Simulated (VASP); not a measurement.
# NaMgF3 (Neighborite) (Pm-3m) in VASP: notebook

One crystal, NaMgF3 (Neighborite), is run at these levels: PBEsol; tasks: relaxation of cell and atoms.

All numbers are computed with VASP 6.6.1; they aren't measurements. Logs are shortened: lines on timing, memory, paths and dates and some standing lists are left out, and cuts for length are marked.

### 1 Starting point

It takes space group Pm-3m (No. 221, cubic). Conventional cell: a = 3.876 Å, b = 3.876 Å, c = 3.876 Å, α = 90.00°, β = 90.00°, γ = 90.00°. Na (site symmetry m-3m) is surrounded by 12 F at 2.74 Å. Mg (site symmetry m-3m) has 6 F at 1.94 Å as nearest neighbours. Around F (site symmetry 4/mmm) lie 2 Mg at 1.94 Å.

### 2 Relaxation of cell and atoms, PBEsol, target pressure 5 GPa, at which the enthalpy is minimised

Input file INCAR:

```
SYSTEM = NaMgF3
PREC = Accurate ; ENCUT = 600
EDIFF = 1E-6 ; ISMEAR = 0
SIGMA = 0.01 ; LREAL = .False.
LASPH = .True. ; NELM = 60
ALGO = Normal ; ISIF = 3
LWAVE = .False. ; LCHARG = .False.
GGA = PS ; IBRION = 2
NSW = 80 ; EDIFFG = -0.1
PSTRESS = 50.0
```

Input file KPOINTS:

```
Automatic mesh
0
Gamma
  6 6 6
  0 0 0
```

Input file POSCAR:

```
NaMgF3
1.0
    3.8760000000      0.0000000000      0.0000000000
    0.0000000000      3.8760000000      0.0000000000
    0.0000000000      0.0000000000      3.8760000000
Na Mg F
1 1 3
Direct
    0.0000000000      0.0000000000      0.0000000000
    0.5000000000      0.5000000000      0.5000000000
    0.5000000000      0.5000000000      0.0000000000
    0.0000000000      0.5000000000      0.5000000000
    0.5000000000      0.0000000000      0.5000000000
```

Potentials or basis: VASP PAW PBE potentials, release 64 (Na_pv, Mg, F).

Command:

```
cat potpaw_PBE.64/Na_pv/POTCAR potpaw_PBE.64/Mg/POTCAR potpaw_PBE.64/F/POTCAR > POTCAR
mpirun -np 1 vasp_std > vasp.out
```

OUTCAR:

```text
SYSTEM = NaMgF3
   PREC = Accurate
   ENCUT = 600
   EDIFF = 1E-6
   ISMEAR = 0
   LREAL = .False.
   LASPH = .True.
   NELM = 60
   ISIF = 3
   GGA = PS
   IBRION = 2
   NSW = 80
   EDIFFG = -0.1
   PSTRESS = 50.0

 ion  position               nearest neighbor table
   1  0.000  0.000  0.000-
   2  0.500  0.500  0.500-   3 1.94   4 1.94   5 1.94   3 1.94   5 1.94   4 1.94
   3  0.500  0.500  0.000-   2 1.94   2 1.94
   4  0.000  0.500  0.500-   2 1.94   2 1.94
   5  0.500  0.000  0.500-   2 1.94   2 1.94

  LATTYP: Found a simple cubic cell.
 ALAT       =     3.8760000000

  Lattice vectors:

 A1 = (   3.8760000000,   0.0000000000,   0.0000000000)
 A2 = (   0.0000000000,   3.8760000000,   0.0000000000)
 A3 = (   0.0000000000,   0.0000000000,   3.8760000000)

Analysis of symmetry for initial positions (statically):
=====================================================================
 Subroutine PRICEL returns:
 Original cell was already a primitive cell.

 Routine SETGRP: Setting up the symmetry group for a
 simple cubic supercell.

 Subroutine GETGRP returns: Found 48 space group operations
 (whereof 48 operations were pure point group operations)
 out of a pool of 48 trial point group operations.

The static configuration has the point symmetry O_h .

Analysis of symmetry for dynamics (positions and initial velocities):
=====================================================================
 Subroutine PRICEL returns:
 Original cell was already a primitive cell.

 Routine SETGRP: Setting up the symmetry group for a
 simple cubic supercell.

 Subroutine GETGRP returns: Found 48 space group operations
 (whereof 48 operations were pure point group operations)
 out of a pool of 48 trial point group operations.

The dynamic configuration has the point symmetry O_h .

 Subroutine INISYM returns: Found 48 space group operations
 (whereof 48 operations are pure point group operations),
 and found     1 'primitive' translations

----------------------------------------------------------------------------------------

                                     Primitive cell

  volume of cell :      58.2306

  direct lattice vectors                    reciprocal lattice vectors
     3.876000000  0.000000000  0.000000000     0.257997936  0.000000000  0.000000000
     0.000000000  3.876000000  0.000000000     0.000000000  0.257997936  0.000000000
     0.000000000  0.000000000  3.876000000     0.000000000  0.000000000  0.257997936

  length of vectors
     3.876000000  3.876000000  3.876000000     0.257997936  0.257997936  0.257997936

  position of ions in fractional coordinates (direct lattice)
     0.000000000  0.000000000  0.000000000
     0.500000000  0.500000000  0.500000000
     0.500000000  0.500000000  0.000000000
     0.000000000  0.500000000  0.500000000
     0.500000000  0.000000000  0.500000000

  ion indices of the primitive-cell ions
   primitive index   ion index
                 1           1
                 2           2
                 3           3
                 4           4
                 5           5

----------------------------------------------------------------------------------------

 KPOINTS: Automatic mesh

Automatic generation of k-mesh.
[... 67 lines left out ...]
   ISIF   =      3    stress and relaxation
   ISYM   =      2    0-nonsym 1-usesym 2-fastsym
   POTIM  = 0.5000    time-step for ionic-motion
   TEBEG  =    0.0;   TEEND  =   0.0 temperature during run
   PSTRESS=   50.0 pullay stress
   NELECT =      30.0000    total number of electrons
   NUPDOWN=      -1.0000    fix difference up-down
   EMIN   =  10.00;   EMAX   =-10.00  energy-range for DOS
   EFERMI =   0.00;   METHOD = LEGACY
   ISMEAR =     0;   SIGMA  =   0.01  broadening in eV -4-tet -1-fermi 0-gaus
   EFERMI_NEDOS =   21; number of points for ismear=-14 and -15
   IALGO  =     38    algorithm
   IMIX   =      4    mixing-type and parameters
     AMIX     =   0.40;   BMIX     =  1.00
     AMIX_MAG =   1.60;   BMIX_MAG =  1.00
  volume/ion in A,a.u.               =      11.65        78.59
  Fermi-wavevector in a.u.,A,eV,Ry     =   1.312396  2.480068 23.434438  1.722383
  Thomas-Fermi vector in A             =   2.442791
   LORBIT       =      0    0 simple, 1 ext, 2 COOP (PROOUT), +10 PAW based schemes
   GGA     = PS    functional components
   LHFCALC =     F    Hartree Fock is set to
   AEXX    =    0.0000 exact exchange contribution
   IVDW    =     0    specifies the selected vdW correction
   LEPSILON=     F    determine dielectric tensor
   LRPA    =     F    only Hartree local field effects (RPA)
 conjugate gradient relaxation of ions
 non-spin polarized calculation
 Gauss-broadening in eV      SIGMA  =   0.01
  energy-cutoff  :      600.00
  volume of cell :       58.23
 maximum number of plane-waves:      1980
 NGX is ok and might be reduce to    32
   NGX = 15   NGY = 15   NGZ = 15

--------------------------------------- Ionic step        1  -------------------------------------------

 number of electron      29.9999963 magnetization

 Free energy of the ion-electron system (eV)
  ---------------------------------------------------
  ext. energy  EPLUGINS =         0.00000000
  ---------------------------------------------------
  free energy    TOTEN  =       -25.01865813 eV

  energy without entropy =      -25.01865813  energy(sigma->0) =      -25.01865813

------------------------ aborting loop because EDIFF is reached ----------------------------------------

  FORCE on cell =-STRESS in cart. coord.  units (eV):
  Direction    XX          YY          ZZ          XY          YZ          ZX
  --------------------------------------------------------------------------------------
  -------------------------------------------------------------------------------------
  Total        0.4527663      0.4527663      0.4527663      0.0000000     -0.0000000      0.0000000
  in kB       12.4575703     12.4575703     12.4575703      0.0000000     -0.0000000      0.0000000
  external PRESSURE =     -37.5424297 kB  Pullay stress =      50.0000000 kB

 VOLUME and BASIS-vectors are now :
 -----------------------------------------------------------------------------
  energy-cutoff  :      600.00
  volume of cell :       58.23
      direct lattice vectors                 reciprocal lattice vectors
     3.876000000  0.000000000  0.000000000     0.257997936  0.000000000  0.000000000
     0.000000000  3.876000000  0.000000000     0.000000000  0.257997936  0.000000000
     0.000000000  0.000000000  3.876000000     0.000000000  0.000000000  0.257997936

 POSITION                                       TOTAL-FORCE (eV/Angst)
 -----------------------------------------------------------------------------------
      0.00000      0.00000      0.00000         0.000000      0.000000      0.000000
      1.93800      1.93800      1.93800         0.000000      0.000000      0.000000
      1.93800      1.93800      0.00000         0.000000      0.000000      0.000000
      0.00000      1.93800      1.93800         0.000000      0.000000      0.000000
      1.93800      0.00000      1.93800         0.000000      0.000000      0.000000
 -----------------------------------------------------------------------------------
    total drift:                                0.000000     -0.000000     -0.000000

  FREE ENERGIE OF THE ION-ELECTRON SYSTEM (eV)
  ---------------------------------------------------
  free  energy   TOTEN  =       -25.0186581328 eV

  energy  without entropy=      -25.0186581328  energy(sigma->0) =      -25.01865813

  enthalpy is  TOTEN    =       -23.2014246629 eV   P V=        1.8172334699

--------------------------------------- Ionic step        2  -------------------------------------------

 number of electron      29.9999986 magnetization

 Free energy of the ion-electron system (eV)
  ---------------------------------------------------
  ext. energy  EPLUGINS =         0.00000000
  ---------------------------------------------------
  free energy    TOTEN  =       -24.97714876 eV

  energy without entropy =      -24.97714876  energy(sigma->0) =      -24.97714876

 E-fermi :  -1.1551     XC(G=0):  -9.8294

 val. band max:       -1.2203340071   @ k =   0.5000   0.5000   0.5000
 cond. band min:       5.0537827947   @ k =   0.0000   0.0000   0.0000
 fundamental gap:      6.2741168018
 Fermi energy:        -1.1551277151

 k-point     1 :       0.0000    0.0000    0.0000
  band No.  band energies     occupation
      1     -21.7108      2.00000
      2     -21.1051      2.00000
      3     -21.1051      2.00000
      4     -21.1051      2.00000
      5     -20.7502      2.00000
      6     -20.7502      2.00000
[... 417 lines left out ...]
      6     -20.9822      2.00000
[... 11 lines left out ...]
     18      12.1699      0.00000
     19      12.1699      0.00000

------------------------ aborting loop because EDIFF is reached ----------------------------------------

  FORCE on cell =-STRESS in cart. coord.  units (eV):
  Direction    XX          YY          ZZ          XY          YZ          ZX
  --------------------------------------------------------------------------------------
  -------------------------------------------------------------------------------------
  Total        1.6518138      1.6518138      1.6518138     -0.0000000      0.0000000     -0.0000000
  in kB       47.2919114     47.2919114     47.2919114     -0.0000000      0.0000000     -0.0000000
  external PRESSURE =      -2.7080886 kB  Pullay stress =      50.0000000 kB

 VOLUME and BASIS-vectors are now :
 -----------------------------------------------------------------------------
  energy-cutoff  :      600.00
  volume of cell :       55.96
      direct lattice vectors                 reciprocal lattice vectors
     3.824972058  0.000000000  0.000000000     0.261439818 -0.000000000  0.000000000
     0.000000000  3.824972058  0.000000000    -0.000000000  0.261439818  0.000000000
    -0.000000000 -0.000000000  3.824972058    -0.000000000 -0.000000000  0.261439818

 POSITION                                       TOTAL-FORCE (eV/Angst)
 -----------------------------------------------------------------------------------
      0.00000      0.00000      0.00000         0.000000      0.000000      0.000000
      1.91249      1.91249      1.91249         0.000000      0.000000      0.000000
      1.91249      1.91249      0.00000         0.000000      0.000000      0.000000
     -0.00000      1.91249      1.91249        -0.000000     -0.000000      0.000000
      1.91249     -0.00000      1.91249         0.000000     -0.000000      0.000000
 -----------------------------------------------------------------------------------
    total drift:                                0.000000     -0.000000     -0.000000

  FREE ENERGIE OF THE ION-ELECTRON SYSTEM (eV)
  ---------------------------------------------------
  free  energy   TOTEN  =       -24.9771487563 eV

  energy  without entropy=      -24.9771487563  energy(sigma->0) =      -24.97714876

  enthalpy is  TOTEN    =       -23.2307467461 eV   P V=        1.7464020102

 reached required accuracy - stopping structural energy minimisation
```

It took 14 s on 1 thread of Intel Xeon 6975P-C (Granite Rapids), shared host; peak memory 0.19 GiB.

What came out:

```
Free energy                                            : -24.9771 eV
Relaxed volume                                         : 11.19 Å³/atom
Relaxed cell                                           : a = 3.825 Å, b = 3.825 Å, c = 3.825 Å, α = 90.00°, β = 90.00°, γ = 90.00°
Space group after relaxing (to 0.05 Å)                 : Pm-3m (No. 221)
Energy change on relaxing (the enthalpy is what falls) : +8.3 meV/atom
Ionic steps                                            : 2
Pressure after relaxing                                : 4.7 GPa
Band gap on the k mesh                                 : 6.27 eV, indirect (least direct gap 6.75 eV)
```

Step by step:
```csv
step,energy change (eV),largest force (eV/Å),pressure (GPa),volume (Å³)
1,0.0000,0.0000,1.25,58.23
2,0.0415,0.0000,4.73,55.96
```

Final structure:
```
Na Mg F
1.0
     3.82497    0.00000    0.00000
     0.00000    3.82497    0.00000
     0.00000    0.00000    3.82497
Na Mg F
1 1 3
Cartesian
  0.0000 0.0000 0.0000
  1.9125 1.9125 1.9125
  1.9125 1.9125 0.0000
  0.0000 1.9125 1.9125
  1.9125 0.0000 1.9125
```

Levels at points of the mesh, in eV from the valence-band top:
```
           k point  band 12  band 13  band 14  band 15  band 16  band 17  band 18  band 19
(0.00, 0.00, 0.00)    -0.74    -0.47    -0.47    -0.47     6.27    13.73    13.73    14.38
(0.50, 0.00, 0.00)    -1.20    -0.99    -0.57    -0.57     9.39     9.81    15.38    15.39
(0.50, 0.50, 0.00)    -1.27    -1.19    -1.19    -0.01    11.06    11.62    11.62    13.96
(0.50, 0.50, 0.50)    -1.26     0.00     0.00     0.00    10.70    13.39    13.39    13.39
```

Caveat: the cell is relaxed towards a set pressure, so the enthalpy falls and the energy may rise; the PAW data sets were made with another functional, which shifts forces and pressure a little; the relaxation stopped at a loose force limit of 0.1 eV/Å, so its end isn't a converged minimum. Expect the measured gap to be larger: semilocal functionals such as PBEsol lack the derivative discontinuity.

### 3 Relaxation of cell and atoms, PBEsol, target pressure 10 GPa, at which the enthalpy is minimised

Input file INCAR:

```
SYSTEM = NaMgF3
ALGO     = Normal         ! electronic algorithm
EDIFF    = 1E-6           ! SCF threshold, eV
EDIFFG   = -0.1           ! ionic threshold
ENCUT    = 600            ! plane-wave cutoff, eV
GGA      = PS             ! functional
IBRION   = 2              ! ionic algorithm
ISIF     = 3              ! what is computed and relaxed
ISMEAR   = 0              ! smearing method
LASPH    = .TRUE.         ! aspherical terms in the spheres
LCHARG   = .FALSE.        ! write CHGCAR
LREAL    = .FALSE.        ! projectors in reciprocal space
LWAVE    = .FALSE.        ! write WAVECAR
NELM     = 80             ! most SCF steps
NSW      = 80             ! ionic steps
PREC     = Accurate       ! precision mode
PSTRESS  = 100.0        
SIGMA    = 0.01           ! smearing width, eV
```

Input file KPOINTS:

```
k-points
0
G
  6 6 6
  0 0 0
```

POSCAR is that of step 2.

Potentials or basis: VASP PAW PBE potentials, release 64 (Na_pv, Mg, F).

Command:

```
cat potpaw_PBE.64/Na_pv/POTCAR potpaw_PBE.64/Mg/POTCAR potpaw_PBE.64/F/POTCAR > POTCAR
mpirun -np 1 vasp_std > vasp.out
```

It took 15 s on 1 thread of Intel Xeon 6975P-C (Granite Rapids), shared host; peak memory 0.19 GiB.

Results (log left out):

```yaml
Free_energy: -24.8397 eV
Relaxed_volume: 10.61 Å³/atom
Relaxed_cell: a = 3.757 Å, b = 3.757 Å, c = 3.757 Å, α = 90.00°, β = 90.00°, γ = 90.00°
Space_group_after_relaxing_to_0.05_Å: Pm-3m (No. 221)
Energy_change_on_relaxing_the_enthalpy_is_what_falls: +35.8 meV/atom
Ionic_steps: 2
Pressure_after_relaxing: 10.6 GPa
Band_gap_on_the_k_mesh: 6.54 eV, indirect (least direct gap 7.03 eV)
```

Step by step:
| step | energy change (eV) | largest force (eV/Å) | pressure (GPa) | volume (Å³) |
| --- | --- | --- | --- | --- |
| 1 | 0.0000 | 0.0000 | 1.25 | 58.23 |
| 2 | 0.1789 | 0.0000 | 10.55 | 53.03 |

Final structure:
```
Na Mg F
1.0
     3.75701    0.00000    0.00000
     0.00000    3.75701    0.00000
     0.00000    0.00000    3.75701
Na Mg F
1 1 3
Direct
  0.00000 0.00000 0.00000
  0.50000 0.50000 0.50000
  0.50000 0.50000 0.00000
  0.00000 0.50000 0.50000
  0.50000 0.00000 0.50000
```

Levels at points of the mesh, in eV from the valence-band top:
```
           k point  band 12  band 13  band 14  band 15  band 16  band 17  band 18  band 19
(0.00, 0.00, 0.00)    -0.81    -0.49    -0.49    -0.49     6.54    13.94    13.94    15.12
(0.50, 0.00, 0.00)    -1.30    -1.08    -0.61    -0.61     9.73    10.17    15.67    15.79
(0.50, 0.50, 0.00)    -1.33    -1.30    -1.30    -0.01    11.44    12.01    12.01    14.62
(0.50, 0.50, 0.50)    -1.31     0.00     0.00     0.00    10.96    13.82    13.82    13.82
```

Caveat: the cell is relaxed towards a set pressure, so the enthalpy falls and the energy may rise; the PAW data sets were made with another functional, which shifts forces and pressure a little; the relaxation stopped at a loose force limit of 0.1 eV/Å, so its end isn't a converged minimum.
